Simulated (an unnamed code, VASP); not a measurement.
## Cross-check of BN between VASP and the unnamed code

One calculation is typed for both programs; each brings its own data sets. How far apart do they land? The cell is taken from a series of runs on this material, whose earlier steps may have relaxed, scaled, displaced or heated it; both programs get it as it stands.

Main program and level: unnamed code; plane waves, with VASP 6.6.1 beside it; LDA.

### Step 1. Set-up

The structure is orthorhombic, space group Fmm2 (No. 42). Conventional cell: a = 2.490 Å, b = 6.555 Å, c = 4.307 Å, α = 90.00°, β = 90.00°, γ = 90.00°. B has 3 N at 1.44 Å nearest. N has 3 B at 1.44 Å nearest. Farther neighbours and most contacts between anions are not listed.

### Step 2. The unnamed code: zone-centre phonons, LDA

The unnamed code runs on its default PAW (the set named soft_2) files.

Second derivatives magnify differences that forces hide, and they need a tight electronic threshold.

input.yaml

```yaml
crystal:
  lattice:
    - [0.0, 3.2774351284, 2.1533154917]
    - [1.2451253328, 0.0, 2.1533154917]
    - [1.2451253328, 3.2774351284, 0.0]
  atoms:
    - { symbol: B, position: [0.0001256928, 0.0001256928, 0.9998743072] }
    - { symbol: "N", position: [0.6665743072, 0.6665743072, 0.3334256928] }
kpoints:
  mp_grid: { grid: [16, 16, 16] }
hamiltonian:
  xc: lda
scf:
  occupations: { method: fermi_dirac, width: 0.05 }
  n_extra_bands: 8
output:
  eigenvalues: true
phonons:
  method: fd
  supercell: [2, 2, 2]
  temperatures: { t_max: 1000, t_step: 50 }
  qpath:
    path:
      - [[0.0, 0.0, 0.0], [0.5, 0.0, 0.5], [1.0, 0.5, 0.5], [0.5, 0.5, 0.0], [0.0, 0.0, 0.0], [0.0, 0.36967193, 0.36967193]]
      - [[1.0, 0.63032807, 0.63032807], [1.0, 0.5, 0.5]]
      - [[0.5, 0.0, 0.5], [0.5, 0.29750672, 0.79750672]]
      - [[0.5, 0.70249328, 0.20249328], [0.5, 0.5, 0.0]]
    npoints: 10
```

The run is started by

```sh
dft run input.yaml --threads 4 --pin off --max-ram 8192MiB --backend cpu --events-out ev --progress --plain --runs-dir out
```

Numbers of over 12 decimals in the logs are rounded to 6 here.

Log:

```text
Warning: phonons: the dynamical matrix that this run interpolates holds no multipole term above the dipole-dipole one, and a site of this crystal is no centre of inversion, so its interpolated transverse optical and acoustic branches and sound speeds can stay off near Gamma, and the density of states and the thermodynamics with them. What a run solves at a wave vector of phonons.qpoints, Gamma apart, where the deck admits one, is free of this, and under fd what a larger phonons.supercell samples
scf.n_extra_bands = 8 over 4 filled bands (N_el = 8.0): the run solves 12 bands
Engine: dft, aarch64-unknown-linux-gnu
Pseudopotentials: kind: paw
Pseudopotential: B, paw, valence charge 3, recommended cutoff 420 eV (normal), B.paw
Pseudopotential: N, paw, valence charge 5, recommended cutoff 420 eV (normal), N.paw
Functional definition: SPW92
  exchange = slater_x
  correlation = pw_c
Crystal: 16 atoms, lattice volume = 140.597 Å³
Basis set: ecut = 420 eV, 2751 PW (Γ)
Bands: 96, of which v1, the nominal top of the filled ones, is band 32 counted from 1 (31 counted from 0)
Symmetry: 32 space group operations
k-points: 95 of 512 (time reversal used)
Non-local potential: B, projectors of the file, l = 0: 2, l = 1: 2, l = 2: 1
Non-local potential: N, projectors of the file, l = 0: 2, l = 1: 2, l = 2: 1
PAW form: soft (Blöchl's): semilocal exchange-correlation on the pseudo side does not see the compensation charge
PAW frozen core: B, regenerated for the run's functional, and the local potential with it (the file was generated under x = pbe(κ = 0.804, μ = 0.219515), c = pbe(β = 0.066725))
PAW frozen core: N, regenerated for the run's functional, and the local potential with it (the file was generated under x = pbe(κ = 0.804, μ = 0.219515), c = pbe(β = 0.066725))
PAW one-centre angular grid: B, 110 points (default); XC on 64 Gauss nodes
PAW one-centre angular grid: N, 110 points (default); XC on 64 Gauss nodes
Initial density: handed on by an earlier stage of this run
Initial wavefunctions: those handed on with the density
Functional: x = slater, c = lda
SCF iter   1: F=—  HF=-4210.747096 eV  |F-HF|=—  |Δ(HF+E_count)|=         —  Δρ=1.10e-7  dr2=9.08e-12  ethr=1.00e-12  ⟨swp⟩=3.0  Hψ=18739  notcnv=0
preconditioner: auto → Resta (q_TF=auto, 2.393 Å⁻¹)  ε∞=2.1  [insulator: Δε(μ)=3.286 eV  Ē_g=24.149 eV  σ=0.050 eV  W_gap=1.00  n_scr=26 (ndim 8)  ℏωp=25.1 eV  f_vac=0.000  D(μ)=0.00/eV (n_scr^D=0)  ε∞_Penn≈2.1]
SCF iter   2: F=-4210.747096 eV  HF=-4210.747096 eV  |F-HF|=2.73e-12  |Δ(HF+E_count)|=  2.73e-12  Δρ=5.06e-8  dr2=1.86e-12  ethr=1.00e-12  ⟨swp⟩=3.0  Hψ=13866  notcnv=0
SCF 1 converged in 2 iterations: F = -4210.747096 eV  dr2 = 1.86e-12
  greatest PAW one-centre occupation: 0.793 electrons in one spin orbital (limit 2), on the N atom at site 15 (counted from 0), in its partial waves of l = 0
Crystal: 2 atoms, lattice volume = 17.575 Å³
Basis set: ecut = 420 eV, 333 PW (Γ), exchange–correlation on 60×60×60 points (8 copies of the dense FFT grid, shifted against one another)
Bands: 12, of which v1, the nominal top of the filled ones, is band 4 counted from 1 (3 counted from 0)
Symmetry: 4 space group operations
k-points: 621 of 4096 (time reversal used)
Initial density: read from a saved state, or passed on in memory by an earlier SCF of this step, an earlier step, the calling program or the single point that the run made first
Initial wavefunctions: pseudopotential atomic-orbital guess
iter 1 solved again at ethr=4.56e-8 eV; its pass at ethr=3.10e-3 eV (dr2=3.65e-6 eV) is discarded
SCF iter   1: F=—  HF=-526.343387 eV  |F-HF|=—  |Δ(HF+E_count)|=         —  Δρ=1.02e-7  dr2=1.03e-12  ethr=4.56e-8  ⟨swp⟩=3.1  Hψ=61847  notcnv=0
eigensolver tolerance schedule: the retry pair's looser diagonalisation over-reported the residual by 3552777.85 of it (diagonalisation noise at an unbounded share of the residual, at the tolerance the schedule requests for it); recorded, not acted on — ethr = c·dr2/N_el stays at c = 1.0e-1
preconditioner: auto → none  [insulator: Δε(μ)=3.286 eV  Ē_g=24.162 eV  σ=0.050 eV  W_gap=1.00  n_scr=2 (ndim 8)  ℏωp=25.1 eV  f_vac=0.000  D(μ)=0.00/eV (n_scr^D=0)  ε∞_Penn≈2.1]
iter 2 did not close the SCF: its close was put off for the readings that it lacked (scf_convergence_deferred on its scf_iter line)
SCF iter   2: F=-526.343387 eV  HF=-526.343387 eV  |F-HF|=2.27e-13  |Δ(HF+E_count)|=   2.46e-9  Δρ=4.75e-8  dr2=1.57e-13  ethr=1.00e-12  ⟨swp⟩=2.3  Hψ=10249  notcnv=0
iter 3 did not close the SCF: its close was put off for the readings that it lacked (scf_convergence_deferred on its scf_iter line)
SCF iter   3: F=-526.343387 eV  HF=-526.343387 eV  |F-HF|=2.27e-13  |Δ(HF+E_count)|=    0.00e0  Δρ=2.89e-8  dr2=5.48e-14  ethr=1.00e-12  ⟨swp⟩=1.0  Hψ=7452  notcnv=0
[...]
SCF converged after 2 iterations
Free energy (F): -4210.747096 eV
Harris-Foulkes:  -4210.747096 eV  (|F-HF|=2.73e-12)
Internal energy: -4210.747096 eV  (E = F + TS)
E sigma→0 (E₀):  -4210.747096 eV
Fermi energy:    6.649266 eV
--- Per-component energies (eV) ---
  E_band       = -153.689866
  E_kinetic    = 1470.241555
  E_local      = -2741.739111  (includes V_loc(G=0)·N_el)
  E_nonlocal   = 480.487930
  E_hartree    = 871.813482
  E_xc         = -730.026918
  E_vxc        = -910.393514  (∫ρ·V_xc dr)
  E_paw        = -1534.857767  (= ΣΔE_a)
  E_vpaw       = -195.914434  (= ΣTr[D̂ρ^β])
  E_aug_tail   = 0.000733  (compensation charges beyond the density's cutoff)
  E_ewald      = -2027.674028
  E_core_change = 1.007027  (= ΣΔE_core)
  E_smearing   = -0.000000  (= −TS)
  E_closure    = 0.000000  (closes the sum)
  Σ components = -4210.747096   (vs F -4210.747096, Δ=0.00e0)
--- Forces (eV/Å), atoms counted from 1 ---
  atom   1  B      0.00000000     0.00000000    -0.00005434
  atom   2  N      0.00000000     0.00000000     0.00005410
  atom   3  B     -0.00000000     0.00000000    -0.00005434
  atom   4  N      0.00000000     0.00000000     0.00005410
  atom   5  B     -0.00000000    -0.00000000    -0.00005434
  atom   6  N      0.00000000     0.00000000     0.00005410
  atom   7  B      0.00000000     0.00000000    -0.00005434
  atom   8  N     -0.00000000     0.00000000     0.00005410
  atom   9  B      0.00000000     0.00000000    -0.00005434
  atom  10  N     -0.00000000    -0.00000000     0.00005410
  atom  11  B     -0.00000000    -0.00000000    -0.00005434
  atom  12  N      0.00000000    -0.00000000     0.00005410
  atom  13  B      0.00000000     0.00000000    -0.00005434
  atom  14  N     -0.00000000    -0.00000000     0.00005410
  atom  15  B      0.00000000     0.00000000    -0.00005434
  atom  16  N      0.00000000    -0.00000000     0.00005410
  max |Σ_I F_I| component: 1.92e-6 eV/Å
--- Band table (eV; the first three rows and the last of 95) ---
  k-point 0: bands = [... 28 lower, 3.7597, 3.7597, 3.7597, 4.4961, 8.2583, 9.2754, 9.2754, 9.2754, ... 60 higher]
  k-point 1: bands = [... 28 lower, 3.4986, 3.6652, 3.7729, 4.4535, 8.4605, 9.4042, 9.4501, 9.6957, ... 60 higher]
  k-point 2: bands = [... 28 lower, 2.9971, 3.4428, 3.8183, 4.3399, 8.9902, 9.7526, 9.8522, 10.4359, ... 60 higher]
  k-point 94: bands = [... 28 lower, 3.5199, 3.5199, 3.5199, 3.5199, 10.3379, 10.3379, 10.3379, 10.3379, ... 60 higher]
--- Phonons: 4 displaced members + reference (amplitude 0.0025 Å, Σ member SCF iterations 30) ---
  symmetry images taken by strict's conditions (phonons.symmetry_images: auto; settled by no image being taken that strict refuses)
  ASR residual: 2.782e-4 → 0.000e0 eV/Å²; symmetrization residual: 1.525e-4 eV/Å²
  largest component of a force at the reference: 5.4e-5 eV/Å
  ASR residual per site (eV/Å²): 3.11e-5 2.78e-4
  Γ frequencies (cm⁻¹): 0.00 0.00 0.00 762.87 1386.86 1387.50
  Unit cell's response to a homogeneous field, on a k mesh of 16×16×16: 3 representative field directions (Σ response iterations 19)
  ε∞ (high-frequency dielectric tensor):
        4.884923     0.000000     0.000000
        0.000000     2.734083     0.000000
        0.000000     0.000000     4.916364
  ε⁰ (static dielectric tensor): not given — the deck does not say what the cell's rigid motions are, and on a molecule in a box or a wire the rigid rotations would enter the sum over the modes at Γ. For a crystal or a slab, whose only rigid motions are the translations, set phonons.rigid_motions: translations.
  Born effective charges Z* (e; rows j = field, columns β = displacement):
    site 0:
         2.69724    0.00000    0.00000
         0.00000    0.72140    0.00000
         0.00000    0.00000    2.69160
    site 1:
        -2.69724    0.00000    0.00000
         0.00000   -0.72140    0.00000
         0.00000    0.00000   -2.69160
  Z* charge neutrality: 6.648e-6 e pre-enforcement
  k-mesh period / interband length: 39.8 Å / 1.53 Å = 26.07 at k = (0.0000, -0.5000, -0.5000), direct gap 5.157 eV — 14 or more, which is no proof of convergence
  optical modes at Γ without the LO–TO term, one row a degenerate level:
      ω (cm⁻¹)  modes    IR ((D/Å)²/amu)
        762.87      1             1.9678
       1386.86      1            27.3944
       1387.50      1            27.5093
  optical modes at Γ + LO–TO along q̂ = [1.0000, 0.0000, 0.0000]:
      ω (cm⁻¹)  modes    IR ((D/Å)²/amu)
        762.87      1             1.9678
       1386.86      1            27.3944
       1615.12      1            27.5093
  optical modes at Γ + LO–TO along q̂ = [0.0000, 1.0000, 0.0000]:
      ω (cm⁻¹)  modes    IR ((D/Å)²/amu)
        818.12      1             1.9678
       1386.86      1            27.3944
       1387.50      1            27.5093
  optical modes at Γ + LO–TO along q̂ = [0.0000, 0.0000, 1.0000]:
      ω (cm⁻¹)  modes    IR ((D/Å)²/amu)
        762.87      1             1.9678
       1387.50      1            27.5093
       1612.33      1            27.3944
  density of states and harmonic sums: on the 30×30×30 q-mesh, interpolated from the force constants of a 2×2×2 supercell (with the dipole–dipole term)
  largest difference from the sums on the solved wave vectors: F 2.00e-2 eV, S 6.44e-5 and C_V 4.18e-5 eV/K
  zero-point energy: 0.313140 eV/cell   skipped modes (ω ≤ 0): 18, of them read as no rigid motion or as one in doubt: 15 (1.074e-3 modes/cell left out, lowest -40.14 cm⁻¹)   rigid motions above zero, counted: 30   left out of the sums: 1.98e-4 of the cell's modes: C_V's classical limit lies that fraction below 3 k_B per atom; for a crystal, a wire or a layer, F and S can be off by more, and a phonons.interpolated_qmesh denser along its periods is the remedy for the sampling
```

Wall time 4.3 min (4 threads of Arm Neoverse V1, shared host); peak memory 3.8 GiB.

The column dr2 measures how far the density is from self-consistency, as an energy; F and HF (Harris–Foulkes) agree once it is small.

(Continued in part 2 of 2.)

[Lines on the potential files, build, host, timing and source positions are cut from VASP's logs without a mark.]

[Logs are printed without paths, hosts, clocks, repeated set-up lines and the standing remarks that a program may print on its own settings, such as how far it seeks lower states.]

[Hosts, paths, dates, database ids (printed as entryN), source tags and the programs' standing remarks are cut or masked in the printed files.]

[VASP runs that did not converge can be left out without a line of their own.]
